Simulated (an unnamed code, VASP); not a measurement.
# N: VASP beside the unnamed code, part 2 of 2

Wanted: the spread between two codes on one cell, functional and k mesh. Of the first pair: The cell is taken from a series of runs on this material, whose earlier steps may have relaxed, scaled, displaced or heated it; both programs get it as it stands.

VASP 6.6.1 and the unnamed code.

So far: Starting point; VASP: relaxation of cell and atoms, LDA, pair 1; the unnamed code: relaxation of cell and atoms, LDA, pair 1; Comparison; the unnamed code: relaxation of cell and atoms, LDA, pair 2.

**6. VASP: relaxation of cell and atoms, LDA, pair 2**

Level of this step: LDA; plane waves and PAW (N) (VASP).

The same cell, functional (in two slightly different forms), mesh and smearing now go to VASP, with its own data sets.

Contents of INCAR:

```
SYSTEM = N
PREC = Accurate
ENCUT = 600
EDIFF = 1E-07
NELM = 120
ISMEAR = 0
SIGMA = 0.1
LREAL = .FALSE.
ALGO = Normal
GGA = CA
NBANDS = 8
LORBIT = 11
LWAVE = .FALSE.
LCHARG = .FALSE.
ISIF = 3
IBRION = 2
NSW = 80
EDIFFG = -0.005
LASPH = .TRUE.
GGA_COMPAT = .FALSE.
NELMIN = 4
```

Contents of POSCAR:

```
N
1.0
    0.0000000000      1.5217470000      1.5217470000
    1.5217470000      0.0000000000      1.5217470000
    1.5217470000      1.5217470000      0.0000000000
N
1
Direct
    0.0000000000      0.0000000000      0.0000000000
```

Contents of KPOINTS:

```
Automatic mesh
0
Gamma
20 20 20
0 0 0
```

Potentials, in the order of the species: N (LDA family, release 64).

Launch:

```console
$ mpirun -np 1 vasp_std
```

Numbers of over 12 decimals in the logs are rounded to 6 here.

Output:

```text
[... set-up lines as in an earlier step ...]
 entering main loop
       N       E                     dE             d eps       ncg     rms          rms(c)
DAV:   1    -0.726561515301E+00   -0.72656E+00   -0.28471E+03  4488   0.604E+02
DAV:   2    -0.473176706051E+01   -0.40052E+01   -0.37189E+01  5312   0.534E+01
DAV:   3    -0.473997484957E+01   -0.82078E-02   -0.82061E-02  4472   0.269E+00
DAV:   4    -0.473997716889E+01   -0.23193E-05   -0.23192E-05  5776   0.474E-02
DAV:   5    -0.473997716893E+01   -0.44565E-10   -0.46490E-09  4520   0.441E-04    0.921E-01
DAV:   6    -0.473885707717E+01    0.11201E-02   -0.30268E-03  4144   0.382E-01    0.518E-01
DAV:   7    -0.473898278876E+01   -0.12571E-03   -0.18867E-03  4200   0.310E-01    0.113E-01
DAV:   8    -0.473902239447E+01   -0.39606E-04   -0.35583E-05  4216   0.560E-02    0.550E-03
DAV:   9    -0.473902247276E+01   -0.78298E-07   -0.10773E-07  5024   0.407E-03
   1 F= -.47390225E+01 E0= -.47377846E+01  d E =-.473902E+01
[...]
N       E                     dE             d eps       ncg     rms          rms(c)
DAV:   1    -0.473908542610E+01   -0.63032E-04   -0.20236E-03  4096   0.368E-01    0.485E-02
DAV:   2    -0.473904173853E+01    0.43688E-04   -0.60193E-05  4096   0.570E-02    0.212E-02
DAV:   3    -0.473903152297E+01    0.10216E-04   -0.34582E-05  4176   0.407E-02    0.229E-03
DAV:   4    -0.473903145467E+01    0.68302E-07   -0.71388E-08  2728   0.364E-03
   2 F= -.47390315E+01 E0= -.47378165E+01  d E =-.898191E-05
 trial-energy change:   -0.000009  1 .order   -0.000009   -0.000032    0.000014
 step:   0.6965(harm=  0.6965)  dis= 0.00000  next Energy=    -4.739033 (dE=-0.110E-04)
[...]
N       E                     dE             d eps       ncg     rms          rms(c)
DAV:   1    -0.473903850096E+01   -0.69780E-05   -0.18667E-04  4096   0.112E-01    0.148E-02
DAV:   2    -0.473903445670E+01    0.40443E-05   -0.55810E-06  4096   0.173E-02    0.647E-03
DAV:   3    -0.473903350518E+01    0.95153E-06   -0.32044E-06  4128   0.124E-02    0.670E-04
DAV:   4    -0.473903349744E+01    0.77312E-08   -0.65281E-09  2072   0.111E-03
   3 F= -.47390335E+01 E0= -.47378116E+01  d E =-.110247E-04
[...]
reached required accuracy - stopping structural energy minimisation
```

OUTCAR, selected parts (step 6):

```text
  Total       -0.0000630     -0.0000630     -0.0000630     -0.0000000     -0.0000000      0.0000000
  in kB       -0.0143490     -0.0143490     -0.0143490     -0.0000000     -0.0000000      0.0000000
  external PRESSURE =      -0.0143490 kB  Pullay stress =       0.0000000 kB

 POSITION                                       TOTAL-FORCE (eV/Angst)
 -----------------------------------------------------------------------------------
      0.00000      0.00000      0.00000         0.000000      0.000000     -0.000000
 -----------------------------------------------------------------------------------
    total drift:                                0.000000     -0.000000     -0.000000

  FREE ENERGIE OF THE ION-ELECTRON SYSTEM (eV)
  ---------------------------------------------------
  free  energy   TOTEN  =        -4.7390334974 eV

  energy  without entropy=       -4.7365896943  energy(sigma->0) =       -4.73781160

[... 2 parts as in an earlier step ...]

[... 2 further parts left out ...]
[key lines of the parts left out:]
E-fermi :   6.2062
```

**7. Differences**

Compared:

| quantity | unnamed code | VASP | difference |
| --- | --- | --- | --- |
| volume (Å³) | 7.03 | 7.04 | -0.05 % |
| edge a after relaxation, in the typed setting (Å) | 2.151 | 2.151 | -0.01 % |

**8. VASP: relaxation of cell and atoms, BLYP**

The relaxed volume is the usual yardstick between codes: in a stiff, nearly cubic crystal its relative difference is about their pressure difference at one cell divided by the bulk modulus.

INCAR: that of step 6 with these lines changed.

```diff
@@ -5,7 +5,11 @@
 NELM = 120
-ISMEAR = 0
-SIGMA = 0.1
+ISMEAR = 1
+SIGMA = 0.15
 LREAL = .FALSE.
 ALGO = Normal
-GGA = CA
+GGA = B5
+ALDAX = 1
+AGGAX = 1
+AGGAC = 1
+ALDAC = 0
 NBANDS = 8
```

Contents of POSCAR:

```
N
1.0
    0.0000000000      1.5992299225      1.5992299225
    1.5992299225      0.0000000000      1.5992299225
    1.5992299225      1.5992299225      0.0000000000
N
1
Direct
    0.0000000000      0.0000000000      0.0000000000
```

KPOINTS is that of step 6.

Potentials, in the order of the species: N (PBE family, release 64).

Launch:

```console
$ mpirun -np 1 vasp_std
```

Output:

```text
[banner, memory and clock lines left out]
running    1 mpi-ranks, on    1 nodes
[...]
|                                                                             |
|               ----> ADVICE to this user running VASP <----                  |
|                                                                             |
|     You enforced a specific xc type in the INCAR file but a different       |
|     [... a line on the potential file left out ...]
|     I HOPE YOU KNOW WHAT YOU ARE DOING!                                     |
|                                                                             |

 LDA part: xc-table for (Slater(with rela. corr.)+VWN5), standard interpolation
 POSCAR, INCAR and KPOINTS ok, starting setup
[...]
entering main loop
       N       E                     dE             d eps       ncg     rms          rms(c)
DAV:   1     0.239701938806E+01    0.23970E+01   -0.27360E+03  4392   0.595E+02
DAV:   2    -0.331466848013E+01   -0.57117E+01   -0.54228E+01  5272   0.862E+01
[...]
DAV:   7    -0.335819524262E+01   -0.10078E-02   -0.59238E-04  4176   0.254E-01    0.257E-02
DAV:   8    -0.335819707175E+01   -0.18291E-05   -0.14064E-05  5528   0.346E-02    0.711E-03
DAV:   9    -0.335819706930E+01    0.24449E-08   -0.44523E-07  4248   0.665E-03
   1 F= -.33581971E+01 E0= -.33581733E+01  d E =-.335820E+01
[...]
N       E                     dE             d eps       ncg     rms          rms(c)
DAV:   1    -0.335831709601E+01   -0.12002E-03   -0.34093E-03  4096   0.449E-01    0.645E-02
DAV:   2    -0.335823761210E+01    0.79484E-04   -0.11860E-04  4192   0.881E-02    0.279E-02
DAV:   3    -0.335821876680E+01    0.18845E-04   -0.65949E-05  4312   0.557E-02    0.274E-03
DAV:   4    -0.335821846698E+01    0.29982E-06   -0.22295E-07  4120   0.624E-03    0.140E-03
DAV:   5    -0.335821833120E+01    0.13578E-06   -0.14115E-08  2256   0.167E-03    0.167E-04
DAV:   6    -0.335821832677E+01    0.44311E-08   -0.46150E-10  2120   0.242E-04
   2 F= -.33582183E+01 E0= -.33581909E+01  d E =-.212575E-04
 trial-energy change:   -0.000021  1 .order   -0.000023   -0.000052    0.000007
 step:   0.8693(harm=  0.8877)  dis= 0.00000  next Energy=    -3.358219 (dE=-0.217E-04)
 reached required accuracy - stopping structural energy minimisation
```

Hardware: 1 MPI rank of Intel Xeon at 2.60GHz (Ice Lake), shared host.

From OUTCAR (step 8):

```text
  Total        0.0024058      0.0024058      0.0024058     -0.0000000     -0.0000000      0.0000000
  in kB        0.4725049      0.4725049      0.4725049     -0.0000000     -0.0000000      0.0000000
  external PRESSURE =       0.4725049 kB  Pullay stress =       0.0000000 kB

 POSITION                                       TOTAL-FORCE (eV/Angst)
 -----------------------------------------------------------------------------------
      3.19553      1.59776      1.59776         0.000000     -0.000000      0.000000
 -----------------------------------------------------------------------------------
    total drift:                                0.000000      0.000000      0.000000

  FREE ENERGIE OF THE ION-ELECTRON SYSTEM (eV)
  ---------------------------------------------------
  free  energy   TOTEN  =        -3.3582183268 eV

  energy  without entropy=       -3.3581359008  energy(sigma->0) =       -3.35819085

[... 2 parts as in an earlier step ...]

[... 2 further parts left out ...]
[key lines of the parts left out:]
E-fermi :   4.6729
```

**9. The unnamed code: relaxation of cell and atoms, BLYP**

Its own start cell and the same functional (in two slightly different forms), mesh and smearing now go to the unnamed code, which takes its cutoff from its data sets.

The two relaxations start from unlike cells of this crystal, so only their ends are compared.

Contents of input.yaml:

```yaml
crystal:
  lattice:
    - [0.0, 1.5204246002, 1.5204246002]
    - [1.5204246002, 0.0, 1.5204246002]
    - [1.5204246002, 1.5204246002, 0.0]
  atoms:
    - { symbol: "N", position: [0.0, 0.0, 0.0] }
kpoints:
  mp_grid: { grid: [20, 20, 20] }
hamiltonian:
  xc: blyp
  pseudopotentials: { kind: nc }
scf:
  occupations: { method: methfessel_paxton, width: 0.15 }
output:
  forces: true
  stress: true
  eigenvalues: true
  write_density: true
  write_potential: true
  elf: true
  volumetric_format: npy
relax:
  adjacent_minimum: "off"
  f_tol: 0.001
  max_steps: 60
  cell: { stress_tol: 0.01 }
```

Launch:

```console
$ dft run input.yaml --threads 4 --pin off --max-ram 7168MiB --backend cpu --events-out ev --progress --plain --runs-dir out
```

Output:

```text
[...]
Crystal: 1 atoms, lattice volume = 7.030 Å³
Basis set: ecut = 1240 eV, 725 PW (Γ), exchange–correlation on 50×50×50 points (8 copies of the dense FFT grid, shifted against one another)
Bands: 7, of which v1, the nominal top of the filled ones, is band 3 counted from 1 (2 counted from 0)
Symmetry: 48 space group operations
[...]
k-points: 256 of 8000
[...]
0.000000       0.002343       0.000000
        0.000000       0.000000       0.002343
  P = ⅓ Tr σ = 0.0023 GPa (0.023 kbar)
--- Band table (eV; the first three rows and the last of 256) ---
[...]
--- Relaxed structure (7 steps of the walk, 7 accepted, 2 SCFs on fresh bases) ---
[...]
cell:  # Å, volume = 8.2013 Å³
    - [0, 1.600603, 1.600603]
    - [1.600603, 0, 1.600603]
    - [1.600603, 1.600603, 0]
  atoms:
    - { symbol: N, position: [0.0, 0.0, 0.0] }
[key lines of the parts left out:]
SCF converged after 5 iterations
Free energy (F): -289.829801 eV
Fermi energy:    7.317725 eV
```

It took 8.1 s on 4 threads of Arm Neoverse V2, shared host.

**10. Differences**

What differs besides the data sets and the points named for the pairs above, as far as they apply: the cutoff is 1240 eV in the unnamed code and 600 eV in VASP. Total energies have different zeros and are not compared.

The two programs side by side:

```csv
quantity,unnamed code,VASP,difference
volume (Å³),8.20,8.16,+0.53 %
"edge a after relaxation, in the typed setting (Å)",2.264,2.260,+0.18 %
```

**11. What came out**

| Quantity | Value |
| --- | --- |
| difference in volume (relaxation of cell and atoms, LDA, pair 1) | -0.088 % |
| difference in volume (relaxation of cell and atoms, LDA, pair 2) | -0.049 % |
| difference in volume (relaxation of cell and atoms, BLYP) | 0.53 % |

In words: The difference in volume is 0.53 % (relaxation of cell and atoms, BLYP), within the 1.2 % picked in this series as the mark of a large difference, as far as the stopping tolerances let one tell. 1 further pair of this series is not shown here. Such differences can come from data sets, numerical settings and the points named under the comparisons, not from the functional's error against experiment.

[Lines on the potential files, build, host, timing and source positions are cut from VASP's logs without a mark.]

[Logs are printed without paths, hosts, clocks, repeated set-up lines and the standing remarks that a program may print on its own settings, such as how far it seeks lower states.]

[Hosts, paths, dates, database ids (printed as entryN), source tags and the programs' standing remarks are cut or masked in the printed files.]

[VASP runs that did not converge can be left out without a line of their own.]
